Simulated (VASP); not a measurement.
# TiRh (P4/mmm) in VASP: a series of runs

The runs below take TiRh through single point, with r2SCAN+D3(BJ).

Everything below comes from runs of VASP 6.6.1. Logs are shortened: lines on timing, memory, paths and dates and some standing lists are left out, and cuts for length are marked.

### 1 The cell of the first run

Symmetry: P4/mmm, No. 123, tetragonal system. Conventional cell: a = 2.948 Å, b = 2.948 Å, c = 3.305 Å, α = 90.00°, β = 90.00°, γ = 90.00°. Within 3.5 Å of Ti (site symmetry 4/mmm) lie 8 Rh at 2.66 Å and 6 Ti at 2.95 to 3.30 Å. Within 3.5 Å of Rh (site symmetry 4/mmm) lie 8 Ti at 2.66 Å and 6 Rh at 2.95 to 3.30 Å.

### 2 Single point, r2SCAN+D3(BJ)

POSCAR reads:

```
TiRh
1.0
    2.9476166712      0.0000000000      0.0000000000
    0.0000000000      2.9476166712      0.0000000000
    0.0000000000      0.0000000000      3.3047241796
Ti Rh
1 1
Direct
    0.5000000000      0.5000000000      0.5000000000
    0.0000000000      0.0000000000      0.0000000000
```

INCAR.step1 reads:

```
SYSTEM = TiRh
PREC = Accurate
ENCUT = 550
ISMEAR = -1
SIGMA = 0.05
LREAL = .FALSE.
LASPH = .TRUE.
NELM = 120
NBANDS = 20
GGA = PE
ALGO = Normal
EDIFF = 1E-5
LWAVE = .TRUE.
LCHARG = .FALSE.
GGA_COMPAT = .FALSE.
```

INCAR.step2 reads:

```
SYSTEM = TiRh
PREC = Accurate
ENCUT = 550
EDIFF = 1E-6
ISMEAR = -1
SIGMA = 0.05
LREAL = .FALSE.
LASPH = .TRUE.
NELM = 120
ALGO = Normal
ISIF = 2
LWAVE = .FALSE.
LCHARG = .FALSE.
METAGGA = R2SCAN
LMIXTAU = .TRUE.
IVDW = 12
VDW_S6 = 1.0
VDW_S8 = 0.78981345
VDW_A1 = 0.49484001
VDW_A2 = 5.73083694
NBANDS = 20
ISTART = 1
GGA_COMPAT = .FALSE.
```

KPOINTS reads:

```
regular mesh
0
G
  8 8 7
  0 0 0
```

Potentials or basis: VASP PAW PBE potentials, release 64 (Ti_sv, Rh_pv).

Command:

```console
$ cat potpaw_PBE.64/Ti_sv/POTCAR potpaw_PBE.64/Rh_pv/POTCAR > POTCAR
$ cp INCAR.step1 INCAR
$ mpirun -np 1 vasp_std > vasp.out
$ cp INCAR.step2 INCAR
$ mpirun -np 1 vasp_std > vasp.out
```

OUTCAR:

```text
SYSTEM = TiRh
   PREC = Accurate
   ENCUT = 550
   EDIFF = 1E-6
   ISMEAR = -1
   LREAL = .FALSE.
   LASPH = .TRUE.
   NELM = 120
   ISIF = 2
   METAGGA = R2SCAN
   IVDW = 12
   ISTART = 1
 IVDW          = 12

 ion  position               nearest neighbor table
   1  0.500  0.500  0.500-   2 2.66   2 2.66   2 2.66   2 2.66   2 2.66   2 2.66   2 2.66   2 2.66

   2  0.000  0.000  0.000-   1 2.66   1 2.66   1 2.66   1 2.66   1 2.66   1 2.66   1 2.66   1 2.66

  LATTYP: Found a simple tetragonal cell.
 ALAT       =     2.9476166712
 C/A-ratio  =     1.1211512718

  Lattice vectors:

 A1 = (   2.9476166712,   0.0000000000,   0.0000000000)
 A2 = (   0.0000000000,   2.9476166712,   0.0000000000)
 A3 = (   0.0000000000,   0.0000000000,   3.3047241796)

Analysis of symmetry for initial positions (statically):
=====================================================================
 Subroutine PRICEL returns:
 Original cell was already a primitive cell.

 Routine SETGRP: Setting up the symmetry group for a
 simple tetragonal supercell.

 Subroutine GETGRP returns: Found 16 space group operations
 (whereof 16 operations were pure point group operations)
 out of a pool of 16 trial point group operations.

The static configuration has the point symmetry D_4h.

Analysis of symmetry for dynamics (positions and initial velocities):
=====================================================================
 Subroutine PRICEL returns:
 Original cell was already a primitive cell.

 Routine SETGRP: Setting up the symmetry group for a
 simple tetragonal supercell.

 Subroutine GETGRP returns: Found 16 space group operations
 (whereof 16 operations were pure point group operations)
 out of a pool of 16 trial point group operations.

The dynamic configuration has the point symmetry D_4h.

 Subroutine INISYM returns: Found 16 space group operations
 (whereof 16 operations are pure point group operations),
 and found     1 'primitive' translations

----------------------------------------------------------------------------------------

                                     Primitive cell

  volume of cell :      28.7129

  direct lattice vectors                    reciprocal lattice vectors
     2.947616671  0.000000000  0.000000000     0.339257139  0.000000000  0.000000000
     0.000000000  2.947616671  0.000000000     0.000000000  0.339257139  0.000000000
     0.000000000  0.000000000  3.304724180     0.000000000  0.000000000  0.302597114

  length of vectors
     2.947616671  2.947616671  3.304724180     0.339257139  0.339257139  0.302597114

  position of ions in fractional coordinates (direct lattice)
     0.500000000  0.500000000  0.500000000
     0.000000000  0.000000000  0.000000000

  ion indices of the primitive-cell ions
   primitive index   ion index
                 1           1
                 2           2

----------------------------------------------------------------------------------------

 KPOINTS: regular mesh

Automatic generation of k-mesh.
 Grid dimensions read from file:
 generate k-points for:    8    8    7

 Generating k-lattice:

  Cartesian coordinates                     Fractional coordinates (reciprocal lattice)
     0.042407142  0.000000000  0.000000000     0.125000000  0.000000000  0.000000000
     0.000000000  0.042407142  0.000000000     0.000000000  0.125000000  0.000000000
     0.000000000  0.000000000  0.043228159     0.000000000  0.000000000  0.142857143

  Length of vectors
     0.042407142  0.042407142  0.043228159

  Shift w.r.t. Gamma in fractional coordinates (k-lattice)
     0.000000000  0.000000000  0.000000000

 Subroutine IBZKPT returns following result:
 ===========================================

 Found     60 irreducible k-points:

 Following reciprocal coordinates:
            Coordinates               Weight
  0.000000  0.000000  0.000000      1.000000
  0.125000  0.000000  0.000000      4.000000
  0.250000  0.000000  0.000000      4.000000
  0.375000  0.000000  0.000000      4.000000
  0.500000  0.000000  0.000000      2.000000
  0.125000  0.125000  0.000000      4.000000
[... 16 lines left out ...]
  0.375000  0.125000  0.142857     16.000000
  0.500000  0.125000  0.142857      8.000000
 [... further k-points ...]
   k-points           NKPTS =     60   k-points in BZ     NKDIM =     60   number of bands    NBANDS=     20
   number of dos      NEDOS =    301   number of ions     NIONS =      2
   total plane-waves  NPLWV =  16128
   dimension x,y,z NGX =    24 NGY =   24 NGZ =   28
   dimension x,y,z NGXF=    48 NGYF=   48 NGZF=   56
   ions per type =               1   1
   NGX,Y,Z   is equivalent  to a cutoff of  13.54, 13.54, 14.09 a.u.
   NGXF,Y,Z  is equivalent  to a cutoff of  27.07, 27.07, 28.17 a.u.
 SYSTEM =  TiRh
   PREC   = accura    normal or accurate (medium, high low for compatibility)
   ISTART =      1    job   : 0-new  1-cont  2-samecut
   ICHARG =      0    charge: 1-file 2-atom 10-const
[... 74 lines left out ...]
      6     -23.6018      2.00000
[... 12 lines left out ...]
     19      19.4944      0.00000
     20      20.6317      0.00000

 k-point     3 :       0.2500    0.0000    0.0000
  band No.  band energies     occupation
      1     -48.5017      2.00000
      2     -37.0800      2.00000
      3     -37.0308      2.00000
      4     -36.9899      2.00000
      5     -23.7268      2.00000
      6     -23.6423      2.00000
[... 12 lines left out ...]
     19      18.1315      0.00000
     20      21.8661      0.00000

 k-point     4 :       0.3750    0.0000    0.0000
  band No.  band energies     occupation
      1     -48.4900      2.00000
      2     -37.1370      2.00000
      3     -37.0232      2.00000
      4     -36.9837      2.00000
      5     -23.8498      2.00000
      6     -23.6385      2.00000
[... 12 lines left out ...]
     19      16.0793      0.00000
     20      24.5969      0.00000

 k-point     5 :       0.5000    0.0000    0.0000
  band No.  band energies     occupation
      1     -48.4852      2.00000
      2     -37.1605      2.00000
      3     -37.0200      2.00000
      4     -36.9812      2.00000
      5     -23.9002      2.00000
      6     -23.6369      2.00000
[... 12 lines left out ...]
     19      15.4070      0.00000
     20      26.7542      0.00000

 k-point     6 :       0.1250    0.1250    0.0000
  band No.  band energies     occupation
      1     -48.5084      2.00000
      2     -37.0354      2.00000
      3     -37.0219      2.00000
      4     -37.0187      2.00000
      5     -23.6439      2.00000
      6     -23.6044      2.00000
[... 12 lines left out ...]
     19      20.2907      0.00000
     20      21.0748      0.00000

 k-point     7 :       0.2500    0.1250    0.0000
  band No.  band energies     occupation
      1     -48.4964      2.00000
      2     -37.0786      2.00000
      3     -37.0280      2.00000
      4     -37.0148      2.00000
      5     -23.7208      2.00000
      6     -23.6386      2.00000
[... 12 lines left out ...]
     19      18.6377      0.00000
     20      22.2646      0.00000
[... 277 lines left out ...]
 k-point    20 :       0.5000    0.0000    0.1429
  band No.  band energies     occupation
      1     -48.4829      2.00000
      2     -37.1627      2.00000
      3     -37.0308      2.00000
      4     -36.9804      2.00000
      5     -23.8916      2.00000
      6     -23.6519      2.00000
[... 12 lines left out ...]
     19      15.3363      0.00000
     20      24.0311      0.00000

 k-point    21 :       0.1250    0.1250    0.1429
  band No.  band energies     occupation
      1     -48.5072      2.00000
      2     -37.0434      2.00000
      3     -37.0206      2.00000
      4     -37.0182      2.00000
      5     -23.6686      2.00000
      6     -23.6010      2.00000
[... 12 lines left out ...]
     19      18.8631      0.00000
     20      21.8796      0.00000

 k-point    22 :       0.2500    0.1250    0.1429
  band No.  band energies     occupation
      1     -48.4948      2.00000
      2     -37.0790      2.00000
      3     -37.0367      2.00000
      4     -37.0140      2.00000
      5     -23.7183      2.00000
      6     -23.6580      2.00000
[... 12 lines left out ...]
     19      18.9945      0.00000
     20      20.8013      0.00000

 k-point    23 :       0.3750    0.1250    0.1429
  band No.  band energies     occupation
      1     -48.4824      2.00000
      2     -37.1375      2.00000
      3     -37.0306      2.00000
      4     -37.0085      2.00000
      5     -23.8350      2.00000
      6     -23.6505      2.00000
[... 12 lines left out ...]
     19      16.6070      0.00000
     20      22.5573      0.00000

 k-point    24 :       0.5000    0.1250    0.1429
  band No.  band energies     occupation
      1     -48.4773      2.00000
      2     -37.1616      2.00000
      3     -37.0282      2.00000
      4     -37.0062      2.00000
      5     -23.8830      2.00000
      6     -23.6473      2.00000
[... 12 lines left out ...]
     19      15.4082      0.00000
     20      24.0220      0.00000

 [... further k-points ...]

------------------------ aborting loop because EDIFF is reached ----------------------------------------

 Edisp (eV)   -0.63257

 E8    (eV) :    -0.2330

  FORCE on cell =-STRESS in cart. coord.  units (eV):
  Direction    XX          YY          ZZ          XY          YZ          ZX
  --------------------------------------------------------------------------------------
  -------------------------------------------------------------------------------------
  Total       0.33349     0.33349     0.89996     0.00000     0.00000    -0.00000
  in kB      18.60876    18.60876    50.21792     0.00000     0.00000    -0.00000
  external pressure =       29.15 kB  Pullay stress =        0.00 kB

 VOLUME and BASIS-vectors are now :
 -----------------------------------------------------------------------------
  energy-cutoff  :      550.00
  volume of cell :       28.71
      direct lattice vectors                 reciprocal lattice vectors
     2.947616671  0.000000000  0.000000000     0.339257139  0.000000000  0.000000000
     0.000000000  2.947616671  0.000000000     0.000000000  0.339257139  0.000000000
     0.000000000  0.000000000  3.304724180     0.000000000  0.000000000  0.302597114

 POSITION                                       TOTAL-FORCE (eV/Angst)
 -----------------------------------------------------------------------------------
      1.47381      1.47381      1.65236         0.000000      0.000000      0.000000
      0.00000      0.00000      0.00000         0.000000      0.000000      0.000000
 -----------------------------------------------------------------------------------
    total drift:                                0.000000      0.000000     -0.000000

  FREE ENERGIE OF THE ION-ELECTRON SYSTEM (eV)
  ---------------------------------------------------
  free  energy   TOTEN  =       -39.3105378532 eV

  energy  without entropy=      -39.2930992155  energy(sigma->0) =      -39.30181853
```

Run time: 96 s. Hardware: 1 thread of Intel Xeon 8481C, shared host; peak memory 0.19 GiB.

What came out:

| Property | Result |
| --- | --- |
| Free energy | -39.3105 eV |
| Pressure | 2.9 GPa |
| Band gap on the k mesh | zero (an odd number of electrons rules out a gap without spin polarisation) |
| Dispersion energy per atom | -0.316 eV |

Stress tensor (GPa, compression positive):
```
1.86 0.00 0.00
0.00 1.86 0.00
0.00 0.00 5.02
```

Caveat: the PAW data sets were made with another functional, which shifts forces and pressure a little.

### 3 Single point, r2SCAN+D3(BJ)

This run uses another cell than the first one, of 15.25 Å³/atom.

POSCAR reads:

```
TiRh
1.0
    3.0077886562      0.0000000000      0.0000000000
    0.0000000000      3.0077886562      0.0000000000
    0.0000000000      0.0000000000      3.3721860770
Ti Rh
1 1
Direct
    0.5000000000      0.5000000000      0.5000000000
    0.0000000000      0.0000000000      0.0000000000
```

INCAR.step1 reads:

```
SYSTEM = TiRh
PREC     = Accurate       ! precision mode
ENCUT    = 550            ! plane-wave cutoff, eV
ISMEAR   = -1             ! smearing method
SIGMA    = 0.05           ! smearing width, eV
LREAL    = .False.        ! projectors in reciprocal space
LASPH    = .True.         ! aspherical terms in the spheres
NELM     = 120            ! most SCF steps
NBANDS   = 20             ! bands
GGA      = PE             ! functional
ALGO     = Normal         ! electronic algorithm
EDIFF    = 1E-5           ! SCF threshold, eV
LWAVE    = .True.         ! write WAVECAR
LCHARG   = .False.        ! write CHGCAR
GGA_COMPAT= .False.
```

INCAR.step2 reads:

```
SYSTEM = TiRh
PREC     = Accurate       ! precision mode
ENCUT    = 550            ! plane-wave cutoff, eV
EDIFF    = 1E-6           ! SCF threshold, eV
ISMEAR   = -1             ! smearing method
SIGMA    = 0.05           ! smearing width, eV
LREAL    = .False.        ! projectors in reciprocal space
LASPH    = .True.         ! aspherical terms in the spheres
NELM     = 120            ! most SCF steps
ALGO     = Normal         ! electronic algorithm
ISIF     = 2              ! what is computed and relaxed
LWAVE    = .False.        ! write WAVECAR
LCHARG   = .True.         ! write CHGCAR
METAGGA  = R2SCAN         ! meta-GGA
LMIXTAU  = .True.       
IVDW     = 12             ! dispersion correction
VDW_S6   = 1.0          
VDW_S8   = 0.78981345   
VDW_A1   = 0.49484001   
VDW_A2   = 5.73083694   
LELF     = .True.         ! ELF
LVHAR    = .True.       
NBANDS   = 20             ! bands
ISTART   = 1            
GGA_COMPAT= .False.
```

KPOINTS reads:

```
regular mesh
0
Gamma
  8 8 7
  0 0 0
```

Potentials or basis: VASP PAW PBE potentials, release 64 (Ti_sv, Rh_pv).

Command:

```console
$ cat potpaw_PBE.64/Ti_sv/POTCAR potpaw_PBE.64/Rh_pv/POTCAR > POTCAR
$ cp INCAR.step1 INCAR
$ mpirun -np 1 vasp_std > vasp.out
$ cp INCAR.step2 INCAR
$ mpirun -np 1 vasp_std > vasp.out
```

It took 2 min on 1 thread of Intel Xeon 8481C, shared host; peak memory 0.19 GiB.

Results (log left out):

* Free energy: -39.2721 eV
* Pressure: -9.1 GPa
* Band gap on the k mesh: zero (an odd number of electrons rules out a gap without spin polarisation)
* Dispersion energy per atom: -0.297 eV

Stress tensor (GPa, compression positive):
```
-9.87  0.00  0.00
 0.00 -9.87  0.00
 0.00  0.00 -7.55
```

Levels at points of the mesh, in eV from the Fermi level:
| k point | band 10 | band 11 | band 12 | band 13 | band 14 | band 15 | band 16 | band 17 |
| --- | --- | --- | --- | --- | --- | --- | --- | --- |
| (0.00, 0.00, 0.00) | -5.20 | -2.57 | -2.57 | -1.91 | 0.35 | 1.28 | 2.53 | 2.59 |
| (0.50, 0.00, 0.00) | -3.40 | -3.23 | -2.61 | -1.83 | -0.88 | -0.22 | 0.63 | 1.13 |
| (0.50, 0.50, 0.00) | -4.29 | -4.29 | -0.46 | 0.66 | 1.25 | 1.25 | 2.01 | 2.79 |

Caveat: the cell stands under tension; the PAW data sets were made with another functional, which shifts forces and pressure a little.

### 4 Single point, r2SCAN+D3(BJ)

This run uses another cell than the first one, of 14.66 Å³/atom.

POSCAR reads:

```
TiRh
1.0
    2.9679457045      0.0000000000      0.0000000000
    0.0000000000      2.9679457045      0.0000000000
    0.0000000000      0.0000000000      3.3275161011
Ti Rh
1 1
Direct
    0.5000000000      0.5000000000      0.5000000000
    0.0000000000      0.0000000000      0.0000000000
```

INCAR.step1 reads:

```
SYSTEM = TiRh
  PREC = Accurate
  ENCUT = 550
  ISMEAR = -1
  SIGMA = 0.05
  LREAL = .False.
  LASPH = .True.
  NELM = 120
  NBANDS = 20
  GGA = PE
  ALGO = Normal
  EDIFF = 1E-5
  LWAVE = .True.
  LCHARG = .False.
  GGA_COMPAT = .False.
```

INCAR.step2 reads:

```
SYSTEM = TiRh
  PREC = Accurate
  ENCUT = 550
  EDIFF = 1E-6
  ISMEAR = -1
  SIGMA = 0.05
  LREAL = .False.
  LASPH = .True.
  NELM = 120
  ALGO = Normal
  ISIF = 2
  LWAVE = .False.
  LCHARG = .False.
  METAGGA = R2SCAN
  LMIXTAU = .True.
  IVDW = 12
  VDW_S6 = 1.0
  VDW_S8 = 0.78981345
  VDW_A1 = 0.49484001
  VDW_A2 = 5.73083694
  NBANDS = 20
  ISTART = 1
  GGA_COMPAT = .False.
```

KPOINTS reads:

```
Automatic mesh
0
Gamma
  8 8 7
  0 0 0
```

Command:

```console
$ cat potpaw_PBE.64/Ti_sv/POTCAR potpaw_PBE.64/Rh_pv/POTCAR > POTCAR
$ cp INCAR.step1 INCAR
$ mpirun -np 1 vasp_std > vasp.out
$ cp INCAR.step2 INCAR
$ mpirun -np 1 vasp_std > vasp.out
```

Wall time 74 s (1 thread of Intel Xeon 8481C, shared host); peak memory 0.19 GiB.

The run converged. Its results:

```yaml
Free_energy: -39.3129 eV
Pressure: -1.5 GPa
Band_gap_on_the_k_mesh: zero (an odd number of electrons rules out a gap without spin polarisation)
Dispersion_energy_per_atom: -0.310 eV
```

Stress tensor (GPa, compression positive):
```
-2.50  0.00  0.00
 0.00 -2.50  0.00
 0.00  0.00  0.38
```

Levels at points of the mesh, in eV from the Fermi level:
| k point | band 11 | band 12 | band 13 | band 14 | band 15 | band 16 |
| --- | --- | --- | --- | --- | --- | --- |
| (0.00, 0.00, 0.00) | -2.70 | -2.70 | -1.99 | 0.36 | 1.34 | 2.67 |
| (0.50, 0.00, 0.00) | -3.39 | -2.74 | -1.92 | -0.98 | -0.24 | 0.65 |
| (0.50, 0.50, 0.00) | -4.53 | -0.46 | 0.71 | 1.33 | 1.33 | 2.12 |

Caveat: the PAW data sets were made with another functional, which shifts forces and pressure a little.

### 5 The runs side by side

```csv
cell,gap on the mesh (eV),pressure (GPa)
"a = 2.948, b = 2.948, c = 3.305 Å, 2 atoms",none,2.9
"a = 3.008, b = 3.008, c = 3.372 Å, 2 atoms",none,-9.1
"a = 2.968, b = 2.968, c = 3.328 Å, 2 atoms",none,-1.5
```

Alike in all rows: task single point; level r2SCAN+D3(BJ); potentials or basis VASP PAW PBE potentials, release 64 (Ti_sv, Rh_pv); no spin polarisation; k mesh 8 × 8 × 7; cutoff (eV) 550; smearing fermi-dirac 0.05 eV.

Caveats: the PAW data sets were made with another functional, which shifts forces and pressure a little; the cell stands under tension (at least some runs).

Absolute energies hang on the potentials; compare differences alone.
